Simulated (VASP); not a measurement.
ScRu, 2 atoms in the cell. The typed cell holds 2 atoms: a = 3.203 Å, b = 3.203 Å, c = 3.203 Å, α = 90.00°, β = 90.00°, γ = 90.00°.  The cell isn't the ideal one: atoms moved at random, drawn with an rms of 0.05 Å.

- Program: VASP 6.6.1
- Task: single point
- Functional: PBE
- Potentials or basis: VASP PAW PBE potentials, release 64 (Ru_pv, Sc_sv)
- Cutoff: 520 eV
- k mesh: 8 × 8 × 8
- Occupations: fermi-dirac, width 0.05 eV
- Spin: no spin polarisation
- Further INCAR settings: ALGO = Normal; EDIFF = 1e-07; NBANDS = 20

Potentials or basis: VASP PAW PBE potentials, release 64 (Ru_pv, Sc_sv).

Command:

```bash
$ cat potpaw_PBE.64/Ru_pv/POTCAR potpaw_PBE.64/Sc_sv/POTCAR > POTCAR
$ mpirun -np 1 vasp_std > vasp.out
```

Hardware: 1 thread of Intel(R) Xeon(R) Platinum 8375C CPU @ 2.90GHz (Ice Lake), on a shared host.

Task: Estimate the wall time of this run.

Result: Wall time 2.8 min on 1 thread of Intel(R) Xeon(R) Platinum 8375C CPU @ 2.90GHz (Ice Lake) (shared host), peak memory 0.27 GiB. Counts: scf iterations 15, k points 260.
